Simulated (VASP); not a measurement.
# SbAs (R3m) in VASP: a series of runs, part 2 of 2

VASP 6.6.1. Earlier steps stand in the parts before.

## (3) Single point, r2SCAN

This run uses another cell than the first one, of 28.73 Å³/atom.

POSCAR

```
SbAs
1.0
    2.0855353510      1.2040844021      3.8131721139
   -2.0855353510      1.2040844021      3.8131721139
    0.0000000000     -2.4081687939      3.8131721139
Sb As
1 1
Direct
    0.2290984100      0.2290984100      0.2290984100
    0.7708995900      0.7708995900      0.7708995900
```

INCAR.step1

```
  ALGO = Normal
  EDIFF = 1E-4
  ENCUT = 520
  GGA = PE
  ISMEAR = -1
  LASPH = True
  LCHARG = False
  LREAL = False
  LWAVE = True
  NBANDS = 12
  NELM = 80
  PREC = Accurate
  SIGMA = 0.1
```

INCAR.step2

```
  ALGO = Normal
  EDIFF = 1E-6
  ENCUT = 520
  ISIF = 2
  ISMEAR = -1
  ISTART = 1
  LASPH = True
  LCHARG = False
  LMIXTAU = True
  LREAL = False
  LWAVE = False
  METAGGA = R2SCAN
  NBANDS = 12
  NELM = 80
  PREC = Accurate
  SIGMA = 0.1
```

KPOINTS

```
k-points
0
Gamma
  8 8 8
```

Potentials or basis: VASP PAW PBE potentials, release 64 (Sb, As).

On the command line:

```
> cat potpaw_PBE.64/Sb/POTCAR potpaw_PBE.64/As/POTCAR > POTCAR
> cp INCAR.step1 INCAR
> mpirun -np 1 vasp_std > vasp.out
> cp INCAR.step2 INCAR
> mpirun -np 1 vasp_std > vasp.out
```

OUTCAR:

```text
EDIFF = 1E-6
   ENCUT = 520
   ISIF = 2
   ISMEAR = -1
   ISTART = 1
   LASPH = True
   LREAL = False
   METAGGA = R2SCAN
   NELM = 80
   PREC = Accurate

 ion  position               nearest neighbor table
   1  0.229  0.229  0.229-   2 2.80   2 2.80   2 2.80
   2  0.771  0.771  0.771-   1 2.80   1 2.80   1 2.80

  LATTYP: Found a trigonal (rhomboedric) cell.
 ALAT       =     4.5099399683
 COS(alpha) =     0.5723154256

  Lattice vectors:

 A1 = (   2.0855353510,   1.2040844021,   3.8131721139)
 A2 = (  -2.0855353510,   1.2040844021,   3.8131721139)
 A3 = (   0.0000000000,  -2.4081687939,   3.8131721139)

Analysis of symmetry for initial positions (statically):
=====================================================================
 Subroutine PRICEL returns:
 Original cell was already a primitive cell.

 Routine SETGRP: Setting up the symmetry group for a
 trigonal (rhombohedral) supercell.

 Subroutine GETGRP returns: Found  6 space group operations
 (whereof  6 operations were pure point group operations)
 out of a pool of 12 trial point group operations.

The static configuration has the point symmetry C_3v.

Analysis of symmetry for dynamics (positions and initial velocities):
=====================================================================
 Subroutine PRICEL returns:
 Original cell was already a primitive cell.

 Routine SETGRP: Setting up the symmetry group for a
 trigonal (rhombohedral) supercell.

 Subroutine GETGRP returns: Found  6 space group operations
 (whereof  6 operations were pure point group operations)
 out of a pool of 12 trial point group operations.

The dynamic configuration has the point symmetry C_3v.

 Subroutine INISYM returns: Found  6 space group operations
 (whereof  6 operations are pure point group operations),
 and found     1 'primitive' translations

----------------------------------------------------------------------------------------

                                     Primitive cell

  volume of cell :      57.4529

  direct lattice vectors                    reciprocal lattice vectors
     2.085535351  1.204084402  3.813172114     0.239746595  0.138417761  0.087416283
    -2.085535351  1.204084402  3.813172114    -0.239746595  0.138417761  0.087416283
     0.000000000 -2.408168794  3.813172114     0.000000000 -0.276835522  0.087416283

  length of vectors
     4.509939968  4.509939968  4.509939967     0.290309340  0.290309340  0.290309340

  position of ions in fractional coordinates (direct lattice)
     0.229098410  0.229098410  0.229098410
     0.770899590  0.770899590  0.770899590

  ion indices of the primitive-cell ions
   primitive index   ion index
                 1           1
                 2           2

----------------------------------------------------------------------------------------

 KPOINTS: k-points

Automatic generation of k-mesh.
 Grid dimensions read from file:
 generate k-points for:    8    8    8

 Generating k-lattice:

  Cartesian coordinates                     Fractional coordinates (reciprocal lattice)
[... 39 lines left out ...]
  0.250000  0.125000  0.125000      6.000000
  0.375000  0.125000  0.125000      6.000000
 [... further k-points ...]
   k-points           NKPTS =     65   k-points in BZ     NKDIM =     65   number of bands    NBANDS=     12
   number of dos      NEDOS =    301   number of ions     NIONS =      2
   total plane-waves  NPLWV =  46656
   dimension x,y,z NGX =    36 NGY =   36 NGZ =   36
   dimension x,y,z NGXF=    72 NGYF=   72 NGZF=   72
   ions per type =               1   1
   NGX,Y,Z   is equivalent  to a cutoff of  13.27, 13.27, 13.27 a.u.
   NGXF,Y,Z  is equivalent  to a cutoff of  26.54, 26.54, 26.54 a.u.
 SYSTEM =  unknown system
   PREC   = accura    normal or accurate (medium, high low for compatibility)
   ISTART =      1    job   : 0-new  1-cont  2-samecut
   ICHARG =      0    charge: 1-file 2-atom 10-const
   ISPIN  =      1    spin polarized calculation?
   LNONCOLLINEAR =      F non collinear calculations
   LSORBIT =      F    spin-orbit coupling
   LASPH  =      T    aspherical Exc in radial PAW
   ENCUT  =  520.0 eV  38.22 Ry    6.18 a.u.   8.39  8.39  8.39*2*pi/ulx,y,z
   NELM   =     80;   NELMIN=  2; NELMDL=  0     # of ELM steps
   EDIFF  = 0.1E-05   stopping-criterion for ELM
   LREAL  =      F    real-space projection
   EDIFFG = 0.1E-04   stopping-criterion for IOM
   NSW    =      0    number of steps for IOM
   IBRION =     -1    ionic relax: 0-MD 1-quasi-New 2-CG
   NFREE  =      0    steps in history (QN), initial steepest desc. (CG)
   ISIF   =      2    stress and relaxation
   ISYM   =      2    0-nonsym 1-usesym 2-fastsym
   POTIM  = 0.5000    time-step for ionic-motion
   TEBEG  =    0.0;   TEEND  =   0.0 temperature during run
   PSTRESS=    0.0 pullay stress
   NELECT =      10.0000    total number of electrons
   NUPDOWN=      -1.0000    fix difference up-down
   EMIN   =  10.00;   EMAX   =-10.00  energy-range for DOS
   EFERMI =   0.00;   METHOD = LEGACY
   ISMEAR =    -1;   SIGMA  =   0.10  broadening in eV -4-tet -1-fermi 0-gaus
   EFERMI_NEDOS =   21; number of points for ismear=-14 and -15
   IALGO  =     38    algorithm
   IMIX   =      4    mixing-type and parameters
     AMIX     =   0.40;   BMIX     =  1.00
     AMIX_MAG =   1.60;   BMIX_MAG =  1.00
  volume/ion in A,a.u.               =      28.73       193.86
  Fermi-wavevector in a.u.,A,eV,Ry     =   0.914052  1.727307 11.367540  0.835491
  Thomas-Fermi vector in A             =   2.038634
   LORBIT       =      0    0 simple, 1 ext, 2 COOP (PROOUT), +10 PAW based schemes
   METAGGA = R2SCAN    functional components
   LHFCALC =     F    Hartree Fock is set to
   AEXX    =    0.0000 exact exchange contribution
   IVDW    =     0    specifies the selected vdW correction
   LEPSILON=     F    determine dielectric tensor
   LRPA    =     F    only Hartree local field effects (RPA)
 non-spin polarized calculation
  energy-cutoff  :      520.00
  volume of cell :       57.45
 maximum number of plane-waves:      1581
 NGX is ok and might be reduce to    36
   NGX = 17   NGY = 17   NGZ = 17

 number of electron      10.0000000 magnetization

 Free energy of the ion-electron system (eV)
  ---------------------------------------------------
  ext. energy  EPLUGINS =         0.00000000
  ---------------------------------------------------
  free energy    TOTEN  =       -40.36228259 eV

  energy without entropy =      -40.35644493  energy(sigma->0) =      -40.35936376

 E-fermi :   5.2856     XC(G=0):  -9.6867

 val. band max:        5.2683528306   @ k =   0.3750   0.2500   0.2500
 cond. band min:       5.5106586180   @ k =   0.3750   0.1250   0.1250
 fundamental gap:      0.2423057873
 Fermi energy:         5.2856183265

 k-point     1 :       0.0000    0.0000    0.0000
  band No.  band energies     occupation
      1      -8.4053      2.00000
      2      -0.7401      2.00000
      3       3.0173      2.00000
      4       3.3610      2.00000
      5       3.3610      2.00000
      6       7.1375      0.00000
      7       8.0100      0.00000
      8       8.0100      0.00000
      9      11.6749      0.00000
     10      11.6749      0.00000
     11      11.8752      0.00000
     12      13.3594      0.00000
[... 331 lines left out ...]
 k-point    24 :       0.3750    0.1250    0.1250
  band No.  band energies     occupation
      1      -7.4805      2.00000
      2      -2.9804      2.00000
      3       1.7218      2.00000
      4       3.3310      2.00000
      5       5.1126      1.69885
      6       5.5107      0.19063
      7       6.5421      0.00001
      8       8.3469      0.00000
      9      11.2673      0.00000
     10      12.5272      0.00000
     11      13.2582      0.00000
     12      15.4519      0.00000

 [... further k-points ...]

------------------------ aborting loop because EDIFF is reached ----------------------------------------

  FORCE on cell =-STRESS in cart. coord.  units (eV):
  Direction    XX          YY          ZZ          XY          YZ          ZX
  --------------------------------------------------------------------------------------
  -------------------------------------------------------------------------------------
  Total       -1.6708183     -1.6708183     -1.2395820      0.0000000     -0.0000000      0.0000000
  in kB      -46.5937503    -46.5937504    -34.5679561      0.0000000     -0.0000000      0.0000000
  external PRESSURE =     -42.5851523 kB  Pullay stress =       0.0000000 kB

 VOLUME and BASIS-vectors are now :
 -----------------------------------------------------------------------------
  energy-cutoff  :      520.00
  volume of cell :       57.45
      direct lattice vectors                 reciprocal lattice vectors
     2.085535351  1.204084402  3.813172114     0.239746595  0.138417761  0.087416283
    -2.085535351  1.204084402  3.813172114    -0.239746595  0.138417761  0.087416283
     0.000000000 -2.408168794  3.813172114     0.000000000 -0.276835522  0.087416283

 POSITION                                       TOTAL-FORCE (eV/Angst)
 -----------------------------------------------------------------------------------
      0.00000      0.00000      2.62078         0.000000     -0.000000     -0.452507
      0.00000      0.00000      8.81872         0.000000      0.000000      0.452507
 -----------------------------------------------------------------------------------
    total drift:                               -0.000000      0.000000      0.000393

  FREE ENERGIE OF THE ION-ELECTRON SYSTEM (eV)
  ---------------------------------------------------
  free  energy   TOTEN  =       -40.3622825898 eV

  energy  without entropy=      -40.3564449323  energy(sigma->0) =      -40.35936376
```

OUTCAR.step1:

```text
EDIFF = 1E-4
   ENCUT = 520
   GGA = PE
   ISMEAR = -1
   LASPH = True
[... 582 lines left out ...]
      0.00000      0.00000      2.62078         0.000000     -0.000000     -0.230918
      0.00000      0.00000      8.81872         0.000000      0.000000      0.230918
 -----------------------------------------------------------------------------------
    total drift:                               -0.000000      0.000000      0.003436

  FREE ENERGIE OF THE ION-ELECTRON SYSTEM (eV)
  ---------------------------------------------------
  free  energy   TOTEN  =        -8.8118193675 eV

  energy  without entropy=       -8.8045460879  energy(sigma->0) =       -8.80818273
```

OSZICAR.step1:

```text
N       E                     dE             d eps       ncg     rms          rms(c)
DAV:   1     0.322731363207E+02    0.32273E+02   -0.37320E+03  1560   0.662E+02
DAV:   2    -0.687440205803E+01   -0.39148E+02   -0.37754E+02  2108   0.105E+02
DAV:   3    -0.885878377238E+01   -0.19844E+01   -0.19722E+01  1944   0.265E+01
DAV:   4    -0.887460201581E+01   -0.15818E-01   -0.15817E-01  1788   0.282E+00
DAV:   5    -0.887476503283E+01   -0.16302E-03   -0.16302E-03  1952   0.303E-01    0.275E+00
DAV:   6    -0.881157205433E+01    0.63193E-01   -0.31702E-01  1676   0.169E+00    0.167E+00
DAV:   7    -0.881186511068E+01   -0.29306E-03   -0.23639E-02  1928   0.825E-01    0.682E-01
DAV:   8    -0.881173672973E+01    0.12838E-03   -0.31636E-03  1752   0.295E-01    0.850E-02
DAV:   9    -0.881181936754E+01   -0.82638E-04   -0.63026E-04  1940   0.126E-01
   1 F= -.88118194E+01 E0= -.88081827E+01  d E =-.727328E-02
```

It took 1.8 min on 1 thread of Intel Xeon Platinum 8488C (Sapphire Rapids), shared host; peak memory 0.24 GiB.

What came out:

* Free energy: -40.3623 eV
* Pressure: -4.3 GPa
* Largest force: 0.453 eV/Å
* Band gap on the k mesh: zero (bands 5 and 6 overlap by 0.26 eV)

Forces in eV/Å, atoms in the order of the input:
```
Sb   0.000  0.000 -0.453
As   0.000  0.000  0.453
```

Caveat: the cell stands under tension; semilocal functionals underestimate gaps, and a narrow one can read as zero; the PAW data sets were made with another functional, which shifts forces and pressure a little; spin-orbit coupling is left out, which moves the levels of the heavy elements.

## (4) Single point, r2SCAN

This run uses another cell than the first one, of 29.79 Å³/atom.

POSCAR

```
SbAs
1.0
    2.1109712158      1.2187698055      3.8596787963
   -2.1109712158      1.2187698055      3.8596787963
    0.0000000000     -2.4375396007      3.8596787963
Sb As
1 1
Direct
    0.2290984100      0.2290984100      0.2290984100
    0.7708995900      0.7708995900      0.7708995900
```

INCAR.step1

```
PREC = Accurate ; ENCUT = 520
ISMEAR = -1 ; SIGMA = 0.1
LREAL = F ; LASPH = T
NELM = 100 ; NBANDS = 12
GGA = PE ; ALGO = Normal
EDIFF = 1E-4 ; LWAVE = T
LCHARG = F
```

INCAR.step2

```
PREC = Accurate ; ENCUT = 520
EDIFF = 1E-6 ; ISMEAR = -1
SIGMA = 0.1 ; LREAL = F
LASPH = T ; NELM = 100
ALGO = Normal ; ISIF = 2
LWAVE = F ; LCHARG = F
METAGGA = R2SCAN ; LMIXTAU = T
NBANDS = 12 ; ISTART = 1
```

KPOINTS

```
Automatic mesh
0
Gamma
  8 8 8
```

Potentials or basis: VASP PAW PBE potentials, release 64 (Sb, As).

On the command line:

```
> cat potpaw_PBE.64/Sb/POTCAR potpaw_PBE.64/As/POTCAR > POTCAR
> cp INCAR.step1 INCAR
> mpirun -np 1 vasp_std > vasp.out
> cp INCAR.step2 INCAR
> mpirun -np 1 vasp_std > vasp.out
```

OUTCAR:

```text
PREC = Accurate
   ENCUT = 520
   EDIFF = 1E-6
   ISMEAR = -1
   LREAL = F
   LASPH = T
   NELM = 100
   ISIF = 2
   METAGGA = R2SCAN
   ISTART = 1

 ion  position               nearest neighbor table
   1  0.229  0.229  0.229-   2 2.83   2 2.83   2 2.83
   2  0.771  0.771  0.771-   1 2.83   1 2.83   1 2.83

  LATTYP: Found a trigonal (rhomboedric) cell.
 ALAT       =     4.5649446572
 COS(alpha) =     0.5723154256

  Lattice vectors:

[... 545 lines left out ...]
 [... further k-points ...]

------------------------ aborting loop because EDIFF is reached ----------------------------------------

  FORCE on cell =-STRESS in cart. coord.  units (eV):
  Direction    XX          YY          ZZ          XY          YZ          ZX
  --------------------------------------------------------------------------------------
  -------------------------------------------------------------------------------------
  Total       -2.3425725     -2.3425725     -1.7235210      0.0000000     -0.0000000      0.0000000
  in kB      -62.9937141    -62.9937144    -46.3469066      0.0000000     -0.0000000      0.0000000
  external PRESSURE =     -57.4447784 kB  Pullay stress =       0.0000000 kB

 VOLUME and BASIS-vectors are now :
 -----------------------------------------------------------------------------
  energy-cutoff  :      520.00
  volume of cell :       59.58
      direct lattice vectors                 reciprocal lattice vectors
     2.110971216  1.218769806  3.859678796     0.236857801  0.136749915  0.086362972
    -2.110971216  1.218769806  3.859678796    -0.236857801  0.136749915  0.086362972
     0.000000000 -2.437539601  3.859678796     0.000000000 -0.273499830  0.086362973

 POSITION                                       TOTAL-FORCE (eV/Angst)
 -----------------------------------------------------------------------------------
      0.00000      0.00000      2.65274         0.000000     -0.000000     -0.630846
      0.00000      0.00000      8.92627         0.000000      0.000000      0.630846
 -----------------------------------------------------------------------------------
    total drift:                               -0.000000      0.000000      0.000043

  FREE ENERGIE OF THE ION-ELECTRON SYSTEM (eV)
  ---------------------------------------------------
  free  energy   TOTEN  =       -40.2955068307 eV

  energy  without entropy=      -40.2897340844  energy(sigma->0) =      -40.29262046
```

OUTCAR.step1:

```text
PREC = Accurate
   ENCUT = 520
   ISMEAR = -1
   LREAL = F
   LASPH = T
   NELM = 100
[... 580 lines left out ...]
 -----------------------------------------------------------------------------------
      0.00000      0.00000      2.65274         0.000000     -0.000000     -0.410797
      0.00000      0.00000      8.92627         0.000000      0.000000      0.410797
 -----------------------------------------------------------------------------------
    total drift:                                0.000000      0.000000      0.003196

  FREE ENERGIE OF THE ION-ELECTRON SYSTEM (eV)
  ---------------------------------------------------
  free  energy   TOTEN  =        -8.7619447963 eV

  energy  without entropy=       -8.7547513621  energy(sigma->0) =       -8.75834808
```

Wall time 1.8 min (1 thread of Intel Xeon Platinum 8488C (Sapphire Rapids), shared host); peak memory 0.24 GiB.

What came out:

```
Free energy            : -40.2955 eV
Pressure               : -5.7 GPa
Largest force          : 0.631 eV/Å
Band gap on the k mesh : zero (bands 5 and 6 overlap by 0.19 eV)
```

Forces on the atoms (eV/Å):
```
Sb   0.000  0.000 -0.631
As   0.000  0.000  0.631
```

Levels at points of the mesh, in eV from the Fermi level:
```
           k point  band 3  band 4  band 5  band 6  band 7  band 8
(0.00, 0.00, 0.00)   -2.12   -1.81   -1.81    1.86    2.68    2.68
(0.50, 0.00, 0.00)   -2.29   -2.26   -0.42   -0.23    0.66    1.18
(0.50, 0.50, 0.00)   -5.08   -3.52   -3.46    2.04    4.57    5.73
(0.50, 0.50, 0.50)   -1.48   -1.48   -0.66    0.74    0.74    1.23
```

Caveat: the cell stands under tension; semilocal functionals underestimate gaps, and a narrow one can read as zero; the PAW data sets were made with another functional, which shifts forces and pressure a little; spin-orbit coupling is left out, which moves the levels of the heavy elements.

## (5) Overview

```csv
cell,gap on the mesh (eV),pressure (GPa),largest force (eV/Å)
"a = 4.454 Å, angles 55.1°, 2 atoms",none,-2.4,0.25
"a = 4.510 Å, angles 55.1°, 2 atoms",none,-4.3,0.45
"a = 4.565 Å, angles 55.1°, 2 atoms",none,-5.7,0.63
```

Alike in all rows: task single point; level r2SCAN; potentials or basis VASP PAW PBE potentials, release 64 (Sb, As); no spin polarisation; k mesh 8 × 8 × 8; cutoff (eV) 520; smearing fermi-dirac 0.1 eV.

Caveats: semilocal functionals underestimate gaps, and a narrow one can read as zero; the PAW data sets were made with another functional, which shifts forces and pressure a little; spin-orbit coupling is left out, which moves the levels of the heavy elements; the cell stands under tension (at least some runs).

Total energies depend on the potentials used, so only differences within one code and one set of settings carry meaning.

The gap in the log of VASP goes by the Fermi energy; the results here count the filled bands.